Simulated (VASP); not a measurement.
Consider the following.

```
HgSe
1.0
    0.00000     3.04116     3.04116
    3.04116     0.00000     3.04116
    3.04116     3.04116     0.00000
Hg Se
1 1
Cartesian
  0.00000   0.00000   0.00000
  1.52058   1.52058   1.52058
```

These are LDA (Ceperley-Alder, Perdew-Zunger), VASP's LDA PAW potentials (set 64) (plane waves; VASP) values and carry that method's errors. Run with 520 eV cut-off, 10×10×10 Γ-centred mesh, first-order Methfessel-Paxton smearing of 0.10 eV, potentials Hg Se.

Problem. Give the energy at these volumes per atom, relative to the lowest: 26.41, 27.25, 28.09, 28.94, 29.78 Å³.

Solution. 21.4, 5.2, 0.0, 4.0, 15.6 meV/atom. A third-order Birch-Murnaghan fit gives B0 = 57.5 GPa and B0′ = 5.0.

Measured: bulk modulus 50.0 GPa (computed value off by +15.1 %), as given by Cormac Toher et al., Physical Review Materials (2017), arXiv:1611.05714; a 6.085 Å at 293 K (computed value off by -0.0 %), as given by Cardona et al., (2009), arXiv:0908.2634. The calculation is for a static lattice, while the measured bulk modulus, a hold thermal and zero-point effects, which are part of the difference.

The compound is HgSe in the zinc blende structure. It was relaxed first.
